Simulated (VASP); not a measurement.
# TaGa3 (I4/mmm) in VASP: a series of runs

Runs on TaGa3. Level: PBEsol. Tasks: single point.

Everything below comes from runs of VASP 6.6.1. Logs are shortened: lines on timing, memory, paths and dates and some standing lists are left out, and cuts for length are marked.

**1. The cell of the first run**

It takes space group I4/mmm (No. 139, tetragonal). The conventional cell has a = 3.790 Å, b = 3.790 Å, c = 8.940 Å, α = 90.00°, β = 90.00°, γ = 90.00°. Ta (site symmetry 4/mmm) has 12 Ga at 2.68 to 2.93 Å within 3.5 Å. Within 3.5 Å of Ga (site symmetry 4/mmm) lie 4 Ta at 2.68 Å and 8 Ga at 2.93 Å. Within 3.5 Å of Ga (site symmetry -4m2) lie 8 Ga at 2.68 to 2.93 Å and 4 Ta at 2.93 Å.

**2. Single point, PBEsol**

Contents of INCAR:

```
SYSTEM = TaGa3
PREC     = Accurate       ! precision mode
ENCUT    = 520            ! plane-wave cutoff, eV
EDIFF    = 1E-6           ! SCF threshold, eV
ISMEAR   = -1             ! smearing method
SIGMA    = 0.1            ! smearing width, eV
LREAL    = .False.        ! projectors in reciprocal space
LASPH    = .True.         ! aspherical terms in the spheres
NELM     = 100            ! most SCF steps
ALGO     = Normal         ! electronic algorithm
ISIF     = 2              ! what is computed and relaxed
LWAVE    = .False.        ! write WAVECAR
LCHARG   = .False.        ! write CHGCAR
GGA      = PS             ! functional
NBANDS   = 33             ! bands
```

Contents of KPOINTS:

```
regular mesh
0
Gamma
  3 3 3
  0 0 0
```

Contents of POSCAR:

```
TaGa3
1.0
   -1.8950000000      1.8950000000      4.4700000000
    1.8950000000     -1.8950000000      4.4700000000
    1.8950000000      1.8950000000     -4.4700000000
Ta Ga
1 3
Direct
    0.0000000000      0.0000000000      0.0000000000
    0.5000000000      0.5000000000      0.0000000000
    0.7500000000      0.2500000000      0.5000000000
    0.2500000000      0.7500000000      0.5000000000
```

Potentials or basis: VASP PAW PBE potentials, release 64 (Ta_pv, Ga_d).

Run with:

```sh
$ cat potpaw_PBE.64/Ta_pv/POTCAR potpaw_PBE.64/Ga_d/POTCAR > POTCAR
$ mpirun -np 1 vasp_std > vasp.out
```

OUTCAR:

```text
SYSTEM = TaGa3
   PREC = Accurate
   ENCUT = 520
   EDIFF = 1E-6
   ISMEAR = -1
   LREAL = .False.
   LASPH = .True.
   NELM = 100
   ISIF = 2
   GGA = PS

 ion  position               nearest neighbor table
   1  0.000  0.000  0.000-   2 2.68   2 2.68   2 2.68   2 2.68   4 2.93   3 2.93   4 2.93   4 2.93
                             3 2.93   3 2.93   4 2.93   3 2.93
   2  0.500  0.500  0.000-   1 2.68   1 2.68   1 2.68   1 2.68
   3  0.750  0.250  0.500-   4 2.68   4 2.68   4 2.68   4 2.68   1 2.93   1 2.93   1 2.93   1 2.93

   4  0.250  0.750  0.500-   3 2.68   3 2.68   3 2.68   3 2.68   1 2.93   1 2.93   1 2.93   1 2.93

  LATTYP: Found a body centered tetragonal cell.
 ALAT       =     3.7900000000
 C/A-ratio  =     2.3588390501

  Lattice vectors:

 A1 = (  -1.8950000000,   1.8950000000,   4.4700000000)
 A2 = (   1.8950000000,  -1.8950000000,   4.4700000000)
 A3 = (   1.8950000000,   1.8950000000,  -4.4700000000)

Analysis of symmetry for initial positions (statically):
=====================================================================
 Subroutine PRICEL returns:
 Original cell was already a primitive cell.

 Routine SETGRP: Setting up the symmetry group for a
 body centered tetragonal supercell.

 Subroutine GETGRP returns: Found 16 space group operations
 (whereof 16 operations were pure point group operations)
 out of a pool of 16 trial point group operations.

The static configuration has the point symmetry D_4h.

Analysis of symmetry for dynamics (positions and initial velocities):
=====================================================================
 Subroutine PRICEL returns:
 Original cell was already a primitive cell.

 Routine SETGRP: Setting up the symmetry group for a
 body centered tetragonal supercell.

 Subroutine GETGRP returns: Found 16 space group operations
 (whereof 16 operations were pure point group operations)
 out of a pool of 16 trial point group operations.

The dynamic configuration has the point symmetry D_4h.

 Subroutine INISYM returns: Found 16 space group operations
 (whereof 16 operations are pure point group operations),
 and found     1 'primitive' translations

----------------------------------------------------------------------------------------

                                     Primitive cell

  volume of cell :      64.2075

  direct lattice vectors                    reciprocal lattice vectors
    -1.895000000  1.895000000  4.470000000     0.000000000  0.263852243  0.111856823
     1.895000000 -1.895000000  4.470000000     0.263852243  0.000000000  0.111856823
     1.895000000  1.895000000 -4.470000000     0.263852243  0.263852243  0.000000000

  length of vectors
     5.211808707  5.211808707  5.211808707     0.286583243  0.286583243  0.373143420

  position of ions in fractional coordinates (direct lattice)
     0.000000000  0.000000000  0.000000000
     0.500000000  0.500000000  0.000000000
     0.750000000  0.250000000  0.500000000
     0.250000000  0.750000000  0.500000000

  ion indices of the primitive-cell ions
   primitive index   ion index
                 1           1
                 2           2
                 3           3
                 4           4

----------------------------------------------------------------------------------------

 KPOINTS: regular mesh

Automatic generation of k-mesh.
 Grid dimensions read from file:
 generate k-points for:    3    3    3

 Generating k-lattice:

  Cartesian coordinates                     Fractional coordinates (reciprocal lattice)
     0.000000000  0.087950748  0.037285608     0.333333333  0.000000000 -0.000000000
     0.087950748  0.000000000  0.037285608     0.000000000  0.333333333 -0.000000000
     0.087950748  0.087950748  0.000000000     0.000000000  0.000000000  0.333333333

  Length of vectors
     0.095527748  0.095527748  0.124381140

  Shift w.r.t. Gamma in fractional coordinates (k-lattice)
     0.000000000  0.000000000  0.000000000

 Subroutine IBZKPT returns following result:
 ===========================================

 Found      6 irreducible k-points:

 Following reciprocal coordinates:
            Coordinates               Weight
  0.000000  0.000000  0.000000      1.000000
  0.333333 -0.000000  0.000000      8.000000
  0.333333  0.333333  0.000000      8.000000
 -0.333333  0.333333  0.000000      4.000000
 -0.333333  0.333333  0.333333      4.000000
 -0.333333 -0.333333  0.333333      2.000000
   k-points           NKPTS =      6   k-points in BZ     NKDIM =      6   number of bands    NBANDS=     33
   number of dos      NEDOS =    301   number of ions     NIONS =      4
   total plane-waves  NPLWV =  64000
   dimension x,y,z NGX =    40 NGY =   40 NGZ =   40
   dimension x,y,z NGXF=    80 NGYF=   80 NGZF=   80
   ions per type =               1   3
   NGX,Y,Z   is equivalent  to a cutoff of  12.76, 12.76, 12.76 a.u.
   NGXF,Y,Z  is equivalent  to a cutoff of  25.52, 25.52, 25.52 a.u.
 SYSTEM =  TaGa3
   PREC   = accura    normal or accurate (medium, high low for compatibility)
   ISTART =      0    job   : 0-new  1-cont  2-samecut
   ICHARG =      2    charge: 1-file 2-atom 10-const
   ISPIN  =      1    spin polarized calculation?
   LNONCOLLINEAR =      F non collinear calculations
   LSORBIT =      F    spin-orbit coupling
   LASPH  =      T    aspherical Exc in radial PAW
   ENCUT  =  520.0 eV  38.22 Ry    6.18 a.u.   9.69  9.69  9.69*2*pi/ulx,y,z
   NELM   =    100;   NELMIN=  2; NELMDL= -5     # of ELM steps
   EDIFF  = 0.1E-05   stopping-criterion for ELM
   LREAL  =      F    real-space projection
   EDIFFG = 0.1E-04   stopping-criterion for IOM
   NSW    =      0    number of steps for IOM
   IBRION =     -1    ionic relax: 0-MD 1-quasi-New 2-CG
   NFREE  =      0    steps in history (QN), initial steepest desc. (CG)
   ISIF   =      2    stress and relaxation
   ISYM   =      2    0-nonsym 1-usesym 2-fastsym
   POTIM  = 0.5000    time-step for ionic-motion
   TEBEG  =    0.0;   TEEND  =   0.0 temperature during run
   PSTRESS=    0.0 pullay stress
   NELECT =      50.0000    total number of electrons
   NUPDOWN=      -1.0000    fix difference up-down
   EMIN   =  10.00;   EMAX   =-10.00  energy-range for DOS
   EFERMI =   0.00;   METHOD = LEGACY
   ISMEAR =    -1;   SIGMA  =   0.10  broadening in eV -4-tet -1-fermi 0-gaus
   EFERMI_NEDOS =   21; number of points for ismear=-14 and -15
   IALGO  =     38    algorithm
   IMIX   =      4    mixing-type and parameters
     AMIX     =   0.40;   BMIX     =  1.00
     AMIX_MAG =   1.60;   BMIX_MAG =  1.00
  volume/ion in A,a.u.               =      16.05       108.32
  Fermi-wavevector in a.u.,A,eV,Ry     =   1.506154  2.846219 30.864834  2.268501
  Thomas-Fermi vector in A             =   2.616909
   LORBIT       =      0    0 simple, 1 ext, 2 COOP (PROOUT), +10 PAW based schemes
   GGA     = PS    functional components
   LHFCALC =     F    Hartree Fock is set to
   AEXX    =    0.0000 exact exchange contribution
   IVDW    =     0    specifies the selected vdW correction
   LEPSILON=     F    determine dielectric tensor
   LRPA    =     F    only Hartree local field effects (RPA)
 non-spin polarized calculation
  energy-cutoff  :      520.00
  volume of cell :       64.21
 maximum number of plane-waves:      1744
   NGX = 19   NGY = 19   NGZ = 19

 number of electron      49.9999995 magnetization

 Free energy of the ion-electron system (eV)
  ---------------------------------------------------
  ext. energy  EPLUGINS =         0.00000000
  ---------------------------------------------------
  free energy    TOTEN  =       -23.19696572 eV

  energy without entropy =      -23.14243946  energy(sigma->0) =      -23.16970259

 E-fermi :   7.3243     XC(G=0): -12.3624

 val. band max:        7.3032062961   @ k =  -0.3333   0.3333   0.3333
 cond. band min:       7.5776299283   @ k =  -0.3333   0.3333   0.3333
 fundamental gap:      0.2744236322
 Fermi energy:         7.3242536161

 k-point     1 :       0.0000    0.0000    0.0000
  band No.  band energies     occupation
      1     -27.7057      2.00000
      2     -27.7057      2.00000
      3     -27.5386      2.00000
      4      -8.1708      2.00000
      5      -8.1527      2.00000
      6      -8.0611      2.00000
[... 25 lines left out ...]
     32      11.3703      0.00000
     33      12.3693      0.00000

 k-point     2 :       0.3333   -0.0000    0.0000
  band No.  band energies     occupation
      1     -27.7477      2.00000
      2     -27.7040      2.00000
      3     -27.5362      2.00000
      4      -8.1264      2.00000
      5      -8.0889      2.00000
      6      -8.0766      2.00000
[... 25 lines left out ...]
     32      13.1468      0.00000
     33      13.7027      0.00000

 k-point     3 :       0.3333    0.3333    0.0000
  band No.  band energies     occupation
      1     -27.7432      2.00000
      2     -27.7411      2.00000
      3     -27.5331      2.00000
      4      -8.1250      2.00000
      5      -8.1061      2.00000
      6      -8.0907      2.00000
[... 25 lines left out ...]
     32      13.9913      0.00000
     33      14.4420      0.00000

 k-point     4 :      -0.3333    0.3333    0.0000
  band No.  band energies     occupation
      1     -27.7438      2.00000
      2     -27.7405      2.00000
      3     -27.5324      2.00000
      4      -8.1368      2.00000
      5      -8.1013      2.00000
      6      -8.0693      2.00000
[... 25 lines left out ...]
     32      15.0046      0.00000
     33      15.4290      0.00000

 k-point     5 :      -0.3333    0.3333    0.3333
  band No.  band energies     occupation
      1     -27.7478      2.00000
      2     -27.7041      2.00000
      3     -27.5377      2.00000
      4      -8.1260      2.00000
      5      -8.1244      2.00000
      6      -8.1106      2.00000
[... 25 lines left out ...]
     32      13.0886      0.00000
     33      14.6441      0.00000

 k-point     6 :      -0.3333   -0.3333    0.3333
  band No.  band energies     occupation
      1     -27.7058      2.00000
      2     -27.7058      2.00000
      3     -27.5415      2.00000
      4      -8.1784      2.00000
      5      -8.1404      2.00000
      6      -8.1343      2.00000
[... 25 lines left out ...]
     32      12.0761      0.00000
     33      13.2770      0.00000

------------------------ aborting loop because EDIFF is reached ----------------------------------------

  FORCE on cell =-STRESS in cart. coord.  units (eV):
  Direction    XX          YY          ZZ          XY          YZ          ZX
  --------------------------------------------------------------------------------------
  -------------------------------------------------------------------------------------
  Total       -0.2393149     -0.2393149     -3.0372585      0.0000000      0.0000000     -0.0000000
  in kB       -5.9716507     -5.9716507    -75.7890394      0.0000000      0.0000000     -0.0000000
  external PRESSURE =     -29.2441136 kB  Pullay stress =       0.0000000 kB

 VOLUME and BASIS-vectors are now :
 -----------------------------------------------------------------------------
  energy-cutoff  :      520.00
  volume of cell :       64.21
      direct lattice vectors                 reciprocal lattice vectors
    -1.895000000  1.895000000  4.470000000     0.000000000  0.263852243  0.111856823
     1.895000000 -1.895000000  4.470000000     0.263852243  0.000000000  0.111856823
     1.895000000  1.895000000 -4.470000000     0.263852243  0.263852243  0.000000000

 POSITION                                       TOTAL-FORCE (eV/Angst)
 -----------------------------------------------------------------------------------
      0.00000      0.00000      0.00000        -0.000000      0.000000      0.000000
      0.00000      0.00000      4.47000        -0.000000      0.000000      0.000000
     -0.00000      1.89500      2.23500        -0.000000      0.000000     -0.000000
      1.89500     -0.00000      2.23500         0.000000     -0.000000      0.000000
 -----------------------------------------------------------------------------------
    total drift:                               -0.000000     -0.000000      0.000000

  FREE ENERGIE OF THE ION-ELECTRON SYSTEM (eV)
  ---------------------------------------------------
  free  energy   TOTEN  =       -23.1969657174 eV

  energy  without entropy=      -23.1424394583  energy(sigma->0) =      -23.16970259
```

Run time: 52 s. Hardware: 1 thread of Intel Xeon 8259CL, shared host; peak memory 0.23 GiB.

Results:

```
Free energy            : -23.1970 eV
Pressure               : -2.9 GPa
Band gap on the k mesh : zero (bands 25 and 26 overlap by 0.69 eV)
```

Stress tensor (GPa, compression positive):
```
-0.60  0.00  0.00
 0.00 -0.60  0.00
 0.00  0.00 -7.58
```

Levels at points of the mesh, in eV from the Fermi level:
| k point | band 21 | band 22 | band 23 | band 24 | band 25 | band 26 | band 27 | band 28 | band 29 | band 30 |
| --- | --- | --- | --- | --- | --- | --- | --- | --- | --- | --- |
| (0.00, 0.00, 0.00) | -3.88 | -2.76 | -2.30 | -2.30 | -0.27 | 0.51 | 1.42 | 1.42 | 3.34 | 3.38 |

Caveat: the k points lie up to 0.60 Å⁻¹ apart, too coarse for converged energies and pressures of a metal; the PAW data sets were made with another functional, which shifts forces and pressure a little; spin-orbit coupling is left out, which moves the levels of the heavy elements.

**3. Single point, PBEsol**

Contents of INCAR:

```
SYSTEM = TaGa3
ALGO = Normal
EDIFF = 1E-7
ENCUT = 520
GGA = PS
ISIF = 2
ISMEAR = -1
LASPH = .TRUE.
LCHARG = .FALSE.
LREAL = .FALSE.
LWAVE = .FALSE.
NBANDS = 33
NELM = 60
PREC = Accurate
SIGMA = 0.1
```

Contents of KPOINTS:

```
k-points
0
G
  4 4 4
  0 0 0
```

POSCAR is that of step 2.

Potentials or basis: VASP PAW PBE potentials, release 64 (Ta_pv, Ga_d).

Run with:

```sh
$ cat potpaw_PBE.64/Ta_pv/POTCAR potpaw_PBE.64/Ga_d/POTCAR > POTCAR
$ mpirun -np 1 vasp_std > vasp.out
```

It took 1.7 min on 1 thread of Intel Xeon 8259CL, shared host; peak memory 0.24 GiB.

Results (log left out):

- Free energy: -23.4391 eV
- Pressure: -4.6 GPa
- Band gap on the k mesh: zero (bands 25 and 26 overlap by 0.54 eV)

Stress tensor (GPa, compression positive):
```
-2.04  0.00  0.00
 0.00 -2.04  0.00
 0.00  0.00 -9.60
```

Levels at points of the mesh, in eV from the Fermi level:
| k point | band 23 | band 24 | band 25 | band 26 | band 27 | band 28 |
| --- | --- | --- | --- | --- | --- | --- |
| (0.00, 0.00, 0.00) | -2.34 | -2.34 | -0.35 | 0.56 | 1.44 | 1.44 |
| (0.50, 0.00, 0.00) | -2.57 | -1.70 | -0.37 | 1.23 | 2.18 | 2.20 |
| (0.50, 0.50, 0.00) | -3.91 | -3.51 | -2.47 | 1.49 | 1.52 | 1.76 |
| (0.50, 0.50, 0.50) | -1.70 | -1.47 | 0.16 | 0.16 | 0.59 | 2.88 |

Caveat: the k points lie up to 0.45 Å⁻¹ apart, too coarse for converged energies and pressures of a metal; the PAW data sets were made with another functional, which shifts forces and pressure a little; spin-orbit coupling is left out, which moves the levels of the heavy elements.

**4. Single point, PBEsol**

Contents of INCAR:

```
SYSTEM = TaGa3
PREC = Accurate ; ENCUT = 520
EDIFF = 1E-7 ; ISMEAR = -1
SIGMA = 0.1 ; LREAL = .False.
LASPH = .True. ; NELM = 60
ALGO = Normal ; ISIF = 2
LWAVE = .False. ; LCHARG = .True.
GGA = PS ; LELF = .True.
LVHAR = .True. ; NBANDS = 33
```

Contents of KPOINTS:

```
Automatic mesh
0
Gamma
  5 5 5
  0 0 0
```

POSCAR is that of step 3.

Run with:

```sh
$ cat potpaw_PBE.64/Ta_pv/POTCAR potpaw_PBE.64/Ga_d/POTCAR > POTCAR
$ mpirun -np 1 vasp_std > vasp.out
```

It took 2.2 min on 1 thread of Intel Xeon 8259CL, shared host; peak memory 0.25 GiB.

Results (log left out):

* Free energy: -23.4510 eV
* Pressure: -4.6 GPa
* Band gap on the k mesh: zero (bands 25 and 26 overlap by 0.60 eV)

Stress tensor (GPa, compression positive):
```
-2.82  0.00  0.00
 0.00 -2.82  0.00
 0.00  0.00 -8.10
```

Levels at points of the mesh, in eV from the Fermi level:
```
           k point  band 23  band 24  band 25  band 26  band 27  band 28
(0.00, 0.00, 0.00)    -2.32    -2.32    -0.34     0.59     1.47     1.47
```

Caveat: the k points lie up to 0.36 Å⁻¹ apart, too coarse for converged energies and pressures of a metal; the PAW data sets were made with another functional, which shifts forces and pressure a little; spin-orbit coupling is left out, which moves the levels of the heavy elements.

[end of part 1 of 2]

The gap in the log of VASP goes by the Fermi energy; the results here count the filled bands.